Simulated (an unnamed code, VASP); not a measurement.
# Cross-check of Ti3InC between VASP and the unnamed code, part 2 of 3

Wanted: the spread between two codes on one cell, functional and k mesh. The cell is taken from a series of runs on this material, whose earlier steps may have relaxed, scaled, displaced or heated it; both programs get it as it stands.

VASP 6.6.1 and the unnamed code.

So far: The starting structure; VASP: zone-centre phonons, PBEsol.

## (2) VASP: zone-centre phonons, PBEsol (continued)

Level of this step: PBEsol; plane waves and PAW (Ti_sv, In_d, C) (VASP).

From OUTCAR (step 2):

```text
ion  position               nearest neighbor table
   1  0.500  0.500  0.000-   5 2.10   5 2.10   4 2.97   4 2.97   4 2.97   4 2.97
   2  0.500  0.000  0.500-   5 2.10   5 2.10   4 2.97   4 2.97   4 2.97   4 2.97
   3  0.000  0.500  0.500-   5 2.10   5 2.10   4 2.97   4 2.97   4 2.97   4 2.97
   4  0.000  0.000  0.000-   1 2.97   2 2.97   3 2.97   2 2.97   3 2.97   1 2.97   3 2.97   3 2.97
                             1 2.97   2 2.97   2 2.97   1 2.97
   5  0.500  0.500  0.500-   1 2.10   2 2.10   3 2.10   1 2.10   2 2.10   3 2.10

  LATTYP: Found a simple cubic cell.
 ALAT       =     4.1984094023

 Subroutine GETGRP returns: Found 48 space group operations
 (whereof 48 operations were pure point group operations)

The static configuration has the point symmetry O_h .

 Found     35 irreducible k-points:

   k-points           NKPTS =     35   k-points in BZ     NKDIM =     35   number of bands    NBANDS=     32

   dimension x,y,z NGX =    36 NGY =   36 NGZ =   36
   dimension x,y,z NGXF=    72 NGYF=   72 NGZF=   72

   ENCUT  =  600.0 eV  44.10 Ry    6.64 a.u.   8.39  8.39  8.39*2*pi/ulx,y,z

   NELECT =      53.0000    total number of electrons

 k-points in reciprocal lattice and weights: Automatic mesh
   0.00000000  0.00000000  0.00000000       0.002
   0.12500000  0.00000000  0.00000000       0.012
   0.25000000  0.00000000  0.00000000       0.012
   0.37500000  0.00000000  0.00000000       0.012
   0.50000000  0.00000000  0.00000000       0.006
   0.12500000  0.12500000  0.00000000       0.023
   0.25000000  0.12500000  0.00000000       0.047
   0.37500000  0.12500000  0.00000000       0.047
   0.50000000  0.12500000  0.00000000       0.023
[...]
0.50000000  0.50000000  0.37500000       0.012
   0.50000000  0.50000000  0.50000000       0.002

 average (electrostatic) potential at core
       1 -71.1982       2 -71.1982       3 -71.1982       4 -91.1977       5 -44.8508

  Total        0.0598752      0.0598752      0.0598752      0.0000000      0.0000000      0.0000000
  in kB        1.2962940      1.2962940      1.2962940      0.0000000      0.0000000      0.0000000
[...]
POSITION                                       TOTAL-FORCE (eV/Angst)
 -----------------------------------------------------------------------------------
      2.09920      2.09920      0.00000         0.000000      0.000000      0.000000
      2.09920      0.00000      2.09920         0.000000      0.000000      0.000000
      0.00000      2.09920      2.09920         0.000000      0.000000      0.000000
      0.00000      0.00000      0.00000         0.000000      0.000000      0.000000
      2.09920      2.09920      2.09920         0.000000      0.000000      0.000000
 -----------------------------------------------------------------------------------
    total drift:                                0.000000      0.000000      0.000000

 Eigenvectors and eigenvalues of the dynamical matrix
 ----------------------------------------------------

   1 f  =   19.878165 THz   124.898193 2PiTHz  663.064205 cm-1    82.209447 meV
             X         Y         Z           dx          dy          dz
      2.099205  2.099205  0.000000     0.021641    0.003609    0.000000
      2.099205  0.000000  2.099205     0.021641   -0.075168   -0.000000
      0.000000  2.099205  2.099205    -0.450735    0.003609   -0.000000
      0.000000  0.000000  0.000000    -0.023400   -0.003902    0.000000
      2.099205  2.099205  2.099205     0.876524    0.146176    0.000000

   2 f  =   19.878165 THz   124.898193 2PiTHz  663.064205 cm-1    82.209447 meV
             X         Y         Z           dx          dy          dz
      2.099205  2.099205  0.000000     0.003609   -0.021641   -0.000000
      2.099205  0.000000  2.099205     0.003609    0.450735   -0.000000
      0.000000  2.099205  2.099205    -0.075168   -0.021641    0.000000
      0.000000  0.000000  0.000000    -0.003902    0.023400   -0.000000
      2.099205  2.099205  2.099205     0.146176   -0.876524   -0.000000

   3 f  =   19.878165 THz   124.898193 2PiTHz  663.064205 cm-1    82.209447 meV
             X         Y         Z           dx          dy          dz
      2.099205  2.099205  0.000000    -0.000000   -0.000000   -0.456960
      2.099205  0.000000  2.099205    -0.000000    0.000000    0.021940
      0.000000  2.099205  2.099205     0.000000   -0.000000    0.021940
      0.000000  0.000000  0.000000     0.000000    0.000000   -0.023723
      2.099205  2.099205  2.099205    -0.000000   -0.000000    0.888630

   4 f  =    8.587396 THz    53.956199 2PiTHz  286.444690 cm-1    35.514599 meV
             X         Y         Z           dx          dy          dz
      2.099205  2.099205  0.000000     0.039452   -0.320072    0.000000
      2.099205  0.000000  2.099205    -0.039452    0.000000    0.629284
      0.000000  2.099205  2.099205    -0.000000    0.320072   -0.629284
      0.000000  0.000000  0.000000     0.000000   -0.000000    0.000000
      2.099205  2.099205  2.099205    -0.000000    0.000000    0.000000

   5 f  =    8.587396 THz    53.956199 2PiTHz  286.444690 cm-1    35.514599 meV
             X         Y         Z           dx          dy          dz
      2.099205  2.099205  0.000000     0.691994    0.142471    0.000000
      2.099205  0.000000  2.099205    -0.691994   -0.000000    0.029082
      0.000000  2.099205  2.099205    -0.000000   -0.142471   -0.029082
      0.000000  0.000000  0.000000     0.000000   -0.000000    0.000000
      2.099205  2.099205  2.099205     0.000000   -0.000000    0.000000

   6 f  =    8.587396 THz    53.956199 2PiTHz  286.444690 cm-1    35.514599 meV
             X         Y         Z           dx          dy          dz
      2.099205  2.099205  0.000000     0.139954   -0.614212   -0.000000
      2.099205  0.000000  2.099205    -0.139954    0.000000   -0.321180
      0.000000  2.099205  2.099205     0.000000    0.614212    0.321180
      0.000000  0.000000  0.000000    -0.000000   -0.000000   -0.000000
      2.099205  2.099205  2.099205     0.000000    0.000000   -0.000000

   7 f  =    7.501575 THz    47.133786 2PiTHz  250.225610 cm-1    31.024008 meV
             X         Y         Z           dx          dy          dz
      2.099205  2.099205  0.000000    -0.099437    0.525175   -0.000581
      2.099205  0.000000  2.099205    -0.099437   -0.531849    0.000574
      0.000000  2.099205  2.099205     0.100701    0.525175    0.000574
      0.000000  0.000000  0.000000     0.036961   -0.195207   -0.000213
      2.099205  2.099205  2.099205     0.057680   -0.304636   -0.000333

   8 f  =    7.501575 THz    47.133786 2PiTHz  250.225610 cm-1    31.024008 meV
             X         Y         Z           dx          dy          dz
      2.099205  2.099205  0.000000    -0.524901   -0.099404   -0.017400
      2.099205  0.000000  2.099205    -0.524901    0.100667    0.017182
      0.000000  2.099205  2.099205     0.531571   -0.099404    0.017182
      0.000000  0.000000  0.000000     0.195105    0.036948   -0.006386
      2.099205  2.099205  2.099205     0.304477    0.057661   -0.009967

   9 f  =    7.501575 THz    47.133786 2PiTHz  250.225610 cm-1    31.024008 meV
             X         Y         Z           dx          dy          dz
      2.099205  2.099205  0.000000    -0.016988   -0.002633    0.541018
      2.099205  0.000000  2.099205    -0.016988    0.002666   -0.534230
      0.000000  2.099205  2.099205     0.017204   -0.002633   -0.534230
      0.000000  0.000000  0.000000     0.006315    0.000979    0.198573
      2.099205  2.099205  2.099205     0.009854    0.001527    0.309888

  10 f  =    5.054862 THz    31.760632 2PiTHz  168.612032 cm-1    20.905218 meV
             X         Y         Z           dx          dy          dz
      2.099205  2.099205  0.000000     0.147739    0.162645   -0.000033
      2.099205  0.000000  2.099205     0.147739    0.410866   -0.000013
      0.000000  2.099205  2.099205     0.373212    0.162645   -0.000013
      0.000000  0.000000  0.000000    -0.489608   -0.539007    0.000043
      2.099205  2.099205  2.099205     0.171551    0.188859   -0.000015

  11 f  =    5.054862 THz    31.760632 2PiTHz  168.612032 cm-1    20.905218 meV
             X         Y         Z           dx          dy          dz
      2.099205  2.099205  0.000000     0.162592   -0.147691    0.014176
      2.099205  0.000000  2.099205     0.162592   -0.373089    0.005612
      0.000000  2.099205  2.099205     0.410733   -0.147691    0.005612
      0.000000  0.000000  0.000000    -0.538832    0.489448   -0.018597
      2.099205  2.099205  2.099205     0.188798   -0.171494    0.006516

  12 f  =    5.054862 THz    31.760632 2PiTHz  168.612032 cm-1    20.905218 meV
             X         Y         Z           dx          dy          dz
      2.099205  2.099205  0.000000     0.004145   -0.003783   -0.554885
      2.099205  0.000000  2.099205     0.004145   -0.009556   -0.219656
      0.000000  2.099205  2.099205     0.010471   -0.003783   -0.219656
      0.000000  0.000000  0.000000    -0.013737    0.012536    0.727941
      2.099205  2.099205  2.099205     0.004813   -0.004392   -0.255059

  13 f/i=    0.208601 THz     1.310678 2PiTHz    6.958177 cm-1     0.862704 meV
             X         Y         Z           dx          dy          dz
      2.099205  2.099205  0.000000     0.002295    0.406861    0.000087
      2.099205  0.000000  2.099205     0.002295    0.435982    0.000081
      0.000000  2.099205  2.099205     0.002459    0.406861    0.000081
      0.000000  0.000000  0.000000     0.003698    0.655521    0.000130
      2.099205  2.099205  2.099205     0.001250    0.221604    0.000044

  14 f/i=    0.208601 THz     1.310678 2PiTHz    6.958177 cm-1     0.862704 meV
             X         Y         Z           dx          dy          dz
      2.099205  2.099205  0.000000    -0.406780    0.002293    0.008742
      2.099205  0.000000  2.099205    -0.406780    0.002457    0.008158
      0.000000  2.099205  2.099205    -0.435894    0.002293    0.008158
      0.000000  0.000000  0.000000    -0.655389    0.003694    0.013143
      2.099205  2.099205  2.099205    -0.221560    0.001249    0.004443

  15 f/i=    0.208601 THz     1.310678 2PiTHz    6.958177 cm-1     0.862704 meV
             X         Y         Z           dx          dy          dz
      2.099205  2.099205  0.000000    -0.008157    0.000127   -0.435901
      2.099205  0.000000  2.099205    -0.008157    0.000136   -0.406786
      0.000000  2.099205  2.099205    -0.008741    0.000127   -0.406786
      0.000000  0.000000  0.000000    -0.013142    0.000205   -0.655399
      2.099205  2.099205  2.099205    -0.004443    0.000069   -0.221563

 ELASTIC MODULI CONTR FROM IONIC RELAXATION (kBar)
 Direction    XX          YY          ZZ          XY          YZ          ZX
 --------------------------------------------------------------------------------
 XX           0.0000      0.0000      0.0000      0.0000      0.0000      0.0000
 YY           0.0000      0.0000      0.0000      0.0000      0.0000      0.0000
 ZZ           0.0000      0.0000      0.0000      0.0000      0.0000      0.0000
 XY           0.0000      0.0000      0.0000      0.0000      0.0000      0.0000
 YZ           0.0000      0.0000      0.0000      0.0000      0.0000      0.0000
 ZX           0.0000      0.0000      0.0000      0.0000      0.0000      0.0000
 --------------------------------------------------------------------------------
```

This run has no spin polarisation. Its electron count is odd, so without a moment it is a metal by construction.

[end of part 2 of 3]

[Lines on the potential files, build, host, timing and source positions are cut from VASP's logs without a mark.]

[Logs are printed without paths, hosts, clocks, repeated set-up lines and the standing remarks that a program may print on its own settings, such as how far it seeks lower states.]

[Hosts, paths, dates, database ids (printed as entryN), source tags and the programs' standing remarks are cut or masked in the printed files.]

[VASP runs that did not converge can be left out without a line of their own.]
